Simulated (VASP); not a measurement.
# Rb2LiInF6 (I4/m) in VASP: single point with PBEsol

Aim: the single point of Rb2LiInF6 with PBEsol.

Program: VASP 6.6.1. These are calculated values, not measurements. Logs are shortened: lines on timing, memory, paths and dates and some standing lists are left out, and cuts for length are marked.

### Step 1. The cell of the first run

The structure is tetragonal, space group I4/m (No. 87). Conventional cell: a = 5.930 Å, b = 5.930 Å, c = 8.387 Å, α = 90.00°, β = 90.00°, γ = 90.00°. Within 3.8 Å of Rb (site symmetry -4) lie 12 F at 2.91 to 3.02 Å and 4 Li at 3.63 Å and 4 In at 3.63 Å. Within 2.8 Å of Li (site symmetry 4/m) lie 6 F at 2.11 Å. In (site symmetry 4/m) has 6 F at 2.09 Å within 2.8 Å. Within 2.8 Å of F (site symmetry m) lie 1 In at 2.09 Å and 1 Li at 2.11 Å. F (site symmetry 4) has 1 In at 2.09 Å and 1 Li at 2.11 Å within 2.8 Å.

### Step 2. Single point, PBEsol (atoms displaced along a vibrational mode)

The input, INCAR:

```
SYSTEM = Rb2LiInF6
PREC = Accurate
ENCUT = 520
EDIFF = 1E-6
ISMEAR = 0
SIGMA = 0.05
LREAL = .FALSE.
LASPH = .TRUE.
NELM = 100
ALGO = Normal
ISIF = 2
LWAVE = .FALSE.
LCHARG = .TRUE.
GGA = PS
LELF = .TRUE.
LVHAR = .TRUE.
NBANDS = 49
```

The input, KPOINTS:

```
Automatic mesh
0
G
  6 6 6
  0 0 0
```

The input, POSCAR:

```
Rb2LiInF6
1.0
    0.0000000000      4.1934749672      4.1934749672
    4.1934749672      0.0000000000      4.1934749672
    4.1934749672      4.1934749672      0.0000000000
Rb Li In F
2 1 1 6
Direct
    0.2500000000      0.2500000000      0.2500000000
    0.7500000000      0.7500000000      0.7500000000
    0.5000000000      0.5000000000      0.5000000000
    0.0000000000      0.0000000000      0.0000000000
    0.2399985743      0.2578835029      0.7600014257
    0.2578835029      0.7600014257      0.7421164971
    0.7600014257      0.7421164971      0.2399985743
    0.2489410386      0.7510589614      0.2489410386
    0.7510589614      0.2489410386      0.7510589614
    0.7421164971      0.2399985743      0.2578835029
```

Potentials or basis: VASP PAW PBE potentials, release 64 (Rb_sv, Li_sv, In_d, F).

Launch:

```sh
$ cat potpaw_PBE.64/Rb_sv/POTCAR potpaw_PBE.64/Li_sv/POTCAR potpaw_PBE.64/In_d/POTCAR potpaw_PBE.64/F/POTCAR > POTCAR
$ mpirun -np 1 vasp_std > vasp.out
```

OUTCAR:

```text
SYSTEM = Rb2LiInF6
   PREC = Accurate
   ENCUT = 520
   EDIFF = 1E-6
   ISMEAR = 0
   LREAL = .FALSE.
   LASPH = .TRUE.
   NELM = 100
   ISIF = 2
   GGA = PS

 ion  position               nearest neighbor table
   1  0.250  0.250  0.250-   5 2.91   6 2.91   7 2.91  10 2.91   8 2.97   9 2.97   8 2.97   9 2.97
                             7 3.02   6 3.02   5 3.02  10 3.02   4 3.63   4 3.63   3 3.63   4 3.63
   2  0.750  0.750  0.750-   5 2.91   6 2.91   7 2.91  10 2.91   9 2.97   8 2.97   9 2.97   8 2.97
                            10 3.02   7 3.02   5 3.02   6 3.02   3 3.63   3 3.63   3 3.63   4 3.63
   3  0.500  0.500  0.500-   8 2.11   9 2.11   7 2.11   5 2.11   6 2.11  10 2.11   1 3.63   1 3.63
                             1 3.63   2 3.63   1 3.63   2 3.63   2 3.63   2 3.63
   4  0.000  0.000  0.000-   8 2.09   9 2.09   7 2.09   5 2.09   6 2.09  10 2.09   2 3.63   2 3.63
                             1 3.63   2 3.63   2 3.63   1 3.63   1 3.63   1 3.63
   5  0.240  0.258  0.760-   4 2.09   3 2.11   1 2.91   2 2.91   2 3.02   1 3.02
   6  0.258  0.760  0.742-   4 2.09   3 2.11   1 2.91   2 2.91   1 3.02   2 3.02
   7  0.760  0.742  0.240-   4 2.09   3 2.11   1 2.91   2 2.91   2 3.02   1 3.02
   8  0.249  0.751  0.249-   4 2.09   3 2.11   1 2.97   2 2.97   2 2.97   1 2.97
   9  0.751  0.249  0.751-   4 2.09   3 2.11   2 2.97   2 2.97   1 2.97   1 2.97
  10  0.742  0.240  0.258-   4 2.09   3 2.11   1 2.91   2 2.91   1 3.02   2 3.02

  LATTYP: Found a face centered cubic cell.
 ALAT       =     8.3869499344

  Lattice vectors:

 A1 = (   0.0000000000,   4.1934749672,   4.1934749672)
 A2 = (   4.1934749672,   0.0000000000,   4.1934749672)
 A3 = (   4.1934749672,   4.1934749672,   0.0000000000)

Analysis of symmetry for initial positions (statically):
=====================================================================
 Subroutine PRICEL returns:
 Original cell was already a primitive cell.

 Routine SETGRP: Setting up the symmetry group for a
 face centered cubic supercell.

 Subroutine GETGRP returns: Found  8 space group operations
 (whereof  8 operations were pure point group operations)
 out of a pool of 48 trial point group operations.

The static configuration has the point symmetry C_4h.

Analysis of symmetry for dynamics (positions and initial velocities):
=====================================================================
 Subroutine PRICEL returns:
 Original cell was already a primitive cell.

 Routine SETGRP: Setting up the symmetry group for a
 face centered cubic supercell.

 Subroutine GETGRP returns: Found  8 space group operations
 (whereof  8 operations were pure point group operations)
 out of a pool of 48 trial point group operations.

The dynamic configuration has the point symmetry C_4h.

 Subroutine INISYM returns: Found  8 space group operations
 (whereof  8 operations are pure point group operations),
 and found     1 'primitive' translations

----------------------------------------------------------------------------------------

                                     Primitive cell

  volume of cell :     147.4865

  direct lattice vectors                    reciprocal lattice vectors
     0.000000000  4.193474967  4.193474967    -0.119232857  0.119232857  0.119232857
     4.193474967  0.000000000  4.193474967     0.119232857 -0.119232857  0.119232857
     4.193474967  4.193474967  0.000000000     0.119232857  0.119232857 -0.119232857

  length of vectors
     5.930469172  5.930469172  5.930469172     0.206517366  0.206517366  0.206517366

  position of ions in fractional coordinates (direct lattice)
     0.250000000  0.250000000  0.250000000
     0.750000000  0.750000000  0.750000000
     0.500000000  0.500000000  0.500000000
     0.000000000  0.000000000  0.000000000
     0.239998574  0.257883503  0.760001426
     0.257883503  0.760001426  0.742116497
     0.760001426  0.742116497  0.239998574
     0.248941039  0.751058961  0.248941039
     0.751058961  0.248941039  0.751058961
     0.742116497  0.239998574  0.257883503

  ion indices of the primitive-cell ions
   primitive index   ion index
                 1           1
                 2           2
                 3           3
                 4           4
                 5           5
                 6           6
                 7           7
                 8           8
                 9           9
                10          10

----------------------------------------------------------------------------------------

 KPOINTS: Automatic mesh

Automatic generation of k-mesh.
 Grid dimensions read from file:
 generate k-points for:    6    6    6

 Generating k-lattice:

  Cartesian coordinates                     Fractional coordinates (reciprocal lattice)
    -0.019872143  0.019872143  0.019872143     0.166666667  0.000000000  0.000000000
     0.019872143 -0.019872143  0.019872143     0.000000000  0.166666667  0.000000000
     0.019872143  0.019872143 -0.019872143     0.000000000  0.000000000  0.166666667

  Length of vectors
     0.034419561  0.034419561  0.034419561

  Shift w.r.t. Gamma in fractional coordinates (k-lattice)
     0.000000000  0.000000000  0.000000000

 Subroutine IBZKPT returns following result:
 ===========================================

 Found     36 irreducible k-points:

 Following reciprocal coordinates:
            Coordinates               Weight
  0.000000  0.000000  0.000000      1.000000
  0.166667  0.000000  0.000000      8.000000
  0.333333  0.000000  0.000000      8.000000
  0.500000  0.000000  0.000000      4.000000
  0.166667  0.166667  0.000000      4.000000
  0.166667  0.000000  0.166667      2.000000
[... 16 lines left out ...]
 -0.333333  0.333333  0.000000      8.000000
  0.333333  0.000000 -0.333333      4.000000
 [... further k-points ...]
   k-points           NKPTS =     36   k-points in BZ     NKDIM =     36   number of bands    NBANDS=     49
   number of dos      NEDOS =    301   number of ions     NIONS =     10
   total plane-waves  NPLWV = 110592
   dimension x,y,z NGX =    48 NGY =   48 NGZ =   48
   dimension x,y,z NGXF=    96 NGYF=   96 NGZF=   96
   ions per type =               2   1   1   6
   NGX,Y,Z   is equivalent  to a cutoff of  13.46, 13.46, 13.46 a.u.
   NGXF,Y,Z  is equivalent  to a cutoff of  26.91, 26.91, 26.91 a.u.
 SYSTEM =  Rb2LiInF6
   PREC   = accura    normal or accurate (medium, high low for compatibility)
   ISTART =      0    job   : 0-new  1-cont  2-samecut
   ICHARG =      2    charge: 1-file 2-atom 10-const
   ISPIN  =      1    spin polarized calculation?
   LNONCOLLINEAR =      F non collinear calculations
   LSORBIT =      F    spin-orbit coupling
   LASPH  =      T    aspherical Exc in radial PAW
   ENCUT  =  520.0 eV  38.22 Ry    6.18 a.u.  11.03 11.03 11.03*2*pi/ulx,y,z
   NELM   =    100;   NELMIN=  2; NELMDL= -5     # of ELM steps
   EDIFF  = 0.1E-05   stopping-criterion for ELM
   LREAL  =      F    real-space projection
   EDIFFG = 0.1E-04   stopping-criterion for IOM
   NSW    =      0    number of steps for IOM
   IBRION =     -1    ionic relax: 0-MD 1-quasi-New 2-CG
   NFREE  =      0    steps in history (QN), initial steepest desc. (CG)
   ISIF   =      2    stress and relaxation
   ISYM   =      2    0-nonsym 1-usesym 2-fastsym
   POTIM  = 0.5000    time-step for ionic-motion
   TEBEG  =    0.0;   TEEND  =   0.0 temperature during run
   PSTRESS=    0.0 pullay stress
   NELECT =      76.0000    total number of electrons
   NUPDOWN=      -1.0000    fix difference up-down
   EMIN   =  10.00;   EMAX   =-10.00  energy-range for DOS
   EFERMI =   0.00;   METHOD = LEGACY
   ISMEAR =     0;   SIGMA  =   0.05  broadening in eV -4-tet -1-fermi 0-gaus
   EFERMI_NEDOS =   21; number of points for ismear=-14 and -15
   IALGO  =     38    algorithm
   IMIX   =      4    mixing-type and parameters
     AMIX     =   0.40;   BMIX     =  1.00
     AMIX_MAG =   1.60;   BMIX_MAG =  1.00
  volume/ion in A,a.u.               =      14.75        99.53
  Fermi-wavevector in a.u.,A,eV,Ry     =   1.312488  2.480242 23.437729  1.722624
  Thomas-Fermi vector in A             =   2.442877
   LORBIT       =      0    0 simple, 1 ext, 2 COOP (PROOUT), +10 PAW based schemes
   GGA     = PS    functional components
   LHFCALC =     F    Hartree Fock is set to
   AEXX    =    0.0000 exact exchange contribution
   IVDW    =     0    specifies the selected vdW correction
   LEPSILON=     F    determine dielectric tensor
   LRPA    =     F    only Hartree local field effects (RPA)
 non-spin polarized calculation
 Gauss-broadening in eV      SIGMA  =   0.05
  energy-cutoff  :      520.00
  volume of cell :      147.49
 maximum number of plane-waves:      3996
 NGX is ok and might be reduce to    48
   NGX = 23   NGY = 23   NGZ = 23

 number of electron      76.0000035 magnetization

 Free energy of the ion-electron system (eV)
  ---------------------------------------------------
  ext. energy  EPLUGINS =         0.00000000
  ---------------------------------------------------
  free energy    TOTEN  =       -46.37797163 eV

  energy without entropy =      -46.37797163  energy(sigma->0) =      -46.37797163

 E-fermi :  -1.1393     XC(G=0):  -9.6790

 val. band max:       -1.4963196561   @ k =   0.0000   0.0000   0.0000
 cond. band min:       3.9737358413   @ k =   0.0000   0.0000   0.0000
 fundamental gap:      5.4700554975
 Fermi energy:        -1.1393405549

 k-point     1 :       0.0000    0.0000    0.0000
  band No.  band energies     occupation
      1     -41.9752      2.00000
      2     -23.6288      2.00000
      3     -23.5050      2.00000
      4     -21.1538      2.00000
      5     -20.8531      2.00000
      6     -20.8504      2.00000
[... 41 lines left out ...]
     48      10.9352      0.00000
     49      12.2227      0.00000
[... 1194 lines left out ...]
     48      11.2023      0.00000
     49      11.2781      0.00000

 [... further k-points ...]

------------------------ aborting loop because EDIFF is reached ----------------------------------------

  FORCE on cell =-STRESS in cart. coord.  units (eV):
  Direction    XX          YY          ZZ          XY          YZ          ZX
  --------------------------------------------------------------------------------------
  -------------------------------------------------------------------------------------
  Total        0.0470200      0.1401202      0.0470200      0.0000000      0.0000000      0.0000000
  in kB        0.5107881      1.5221564      0.5107881      0.0000000      0.0000000      0.0000002
  external PRESSURE =       0.8479109 kB  Pullay stress =       0.0000000 kB

 VOLUME and BASIS-vectors are now :
 -----------------------------------------------------------------------------
  energy-cutoff  :      520.00
  volume of cell :      147.49
      direct lattice vectors                 reciprocal lattice vectors
     0.000000000  4.193474967  4.193474967    -0.119232857  0.119232857  0.119232857
     4.193474967  0.000000000  4.193474967     0.119232857 -0.119232857  0.119232857
     4.193474967  4.193474967  0.000000000     0.119232857  0.119232857 -0.119232857

 POSITION                                       TOTAL-FORCE (eV/Angst)
 -----------------------------------------------------------------------------------
      2.09674      2.09674      2.09674        -0.000000      0.000000     -0.000000
      6.29021      6.29021      6.29021        -0.000000      0.000000      0.000000
      4.19347      4.19347      4.19347        -0.000000      0.000000     -0.000000
      0.00000      0.00000      0.00000        -0.000000      0.000000      0.000000
      4.26847      4.19347      2.08786        -0.040017      0.000000      0.054721
      6.29909      4.19347      4.26847        -0.054721      0.000000     -0.040017
      4.11847      4.19347      6.29909         0.040017      0.000000     -0.054721
      4.19347      2.08786      4.19347        -0.000000      0.065064      0.000000
      4.19347      6.29909      4.19347        -0.000000     -0.065064      0.000000
      2.08786      4.19347      4.11847         0.054721      0.000000      0.040017
 -----------------------------------------------------------------------------------
    total drift:                               -0.000000     -0.000000      0.000000

  FREE ENERGIE OF THE ION-ELECTRON SYSTEM (eV)
  ---------------------------------------------------
  free  energy   TOTEN  =       -46.3779716344 eV

  energy  without entropy=      -46.3779716344  energy(sigma->0) =      -46.37797163
```

Run time: 3.9 min. Hardware: 1 thread of Intel Xeon 6975P-C (Granite Rapids), shared host; peak memory 0.45 GiB.

Results:

```
Free energy            : -46.3780 eV
Largest force          : 0.068 eV/Å
Band gap on the k mesh : 5.47 eV
```

Forces on the atoms (eV/Å):
```
Rb   0.000  0.000  0.000
Rb   0.000  0.000  0.000
Li   0.000  0.000  0.000
In   0.000  0.000  0.000
F   -0.040  0.000  0.055
F   -0.055  0.000 -0.040
F    0.040  0.000 -0.055
F    0.000  0.065  0.000
F    0.000 -0.065  0.000
F    0.055  0.000  0.040
```

Levels at points of the mesh, in eV from the valence-band top:
| k point | band 35 | band 36 | band 37 | band 38 | band 39 | band 40 | band 41 | band 42 |
| --- | --- | --- | --- | --- | --- | --- | --- | --- |
| (0.00, 0.00, 0.00) | -0.12 | -0.01 | 0.00 | 0.00 | 5.47 | 9.19 | 9.19 | 9.19 |
| (0.50, 0.00, 0.00) | -0.29 | -0.22 | -0.06 | -0.05 | 6.49 | 9.19 | 10.35 | 10.36 |
| (0.50, 0.50, 0.00) | -0.48 | -0.48 | -0.12 | -0.02 | 6.92 | 9.22 | 10.66 | 10.91 |
| (0.50, 0.00, 0.50) | -0.49 | -0.49 | -0.12 | -0.01 | 6.92 | 9.21 | 10.63 | 10.92 |

Caveat: the cell differs from its parent crystal (atoms displaced along a vibrational mode); the cutoff is under 1.25 times the usual one of these potentials, so pressure, stress and relaxed cells hold a basis-set (Pulay) error; the PAW data sets were made with another functional, which shifts forces and pressure a little; spin-orbit coupling is left out, which moves the levels of the heavy elements. A k mesh can miss the band edges.
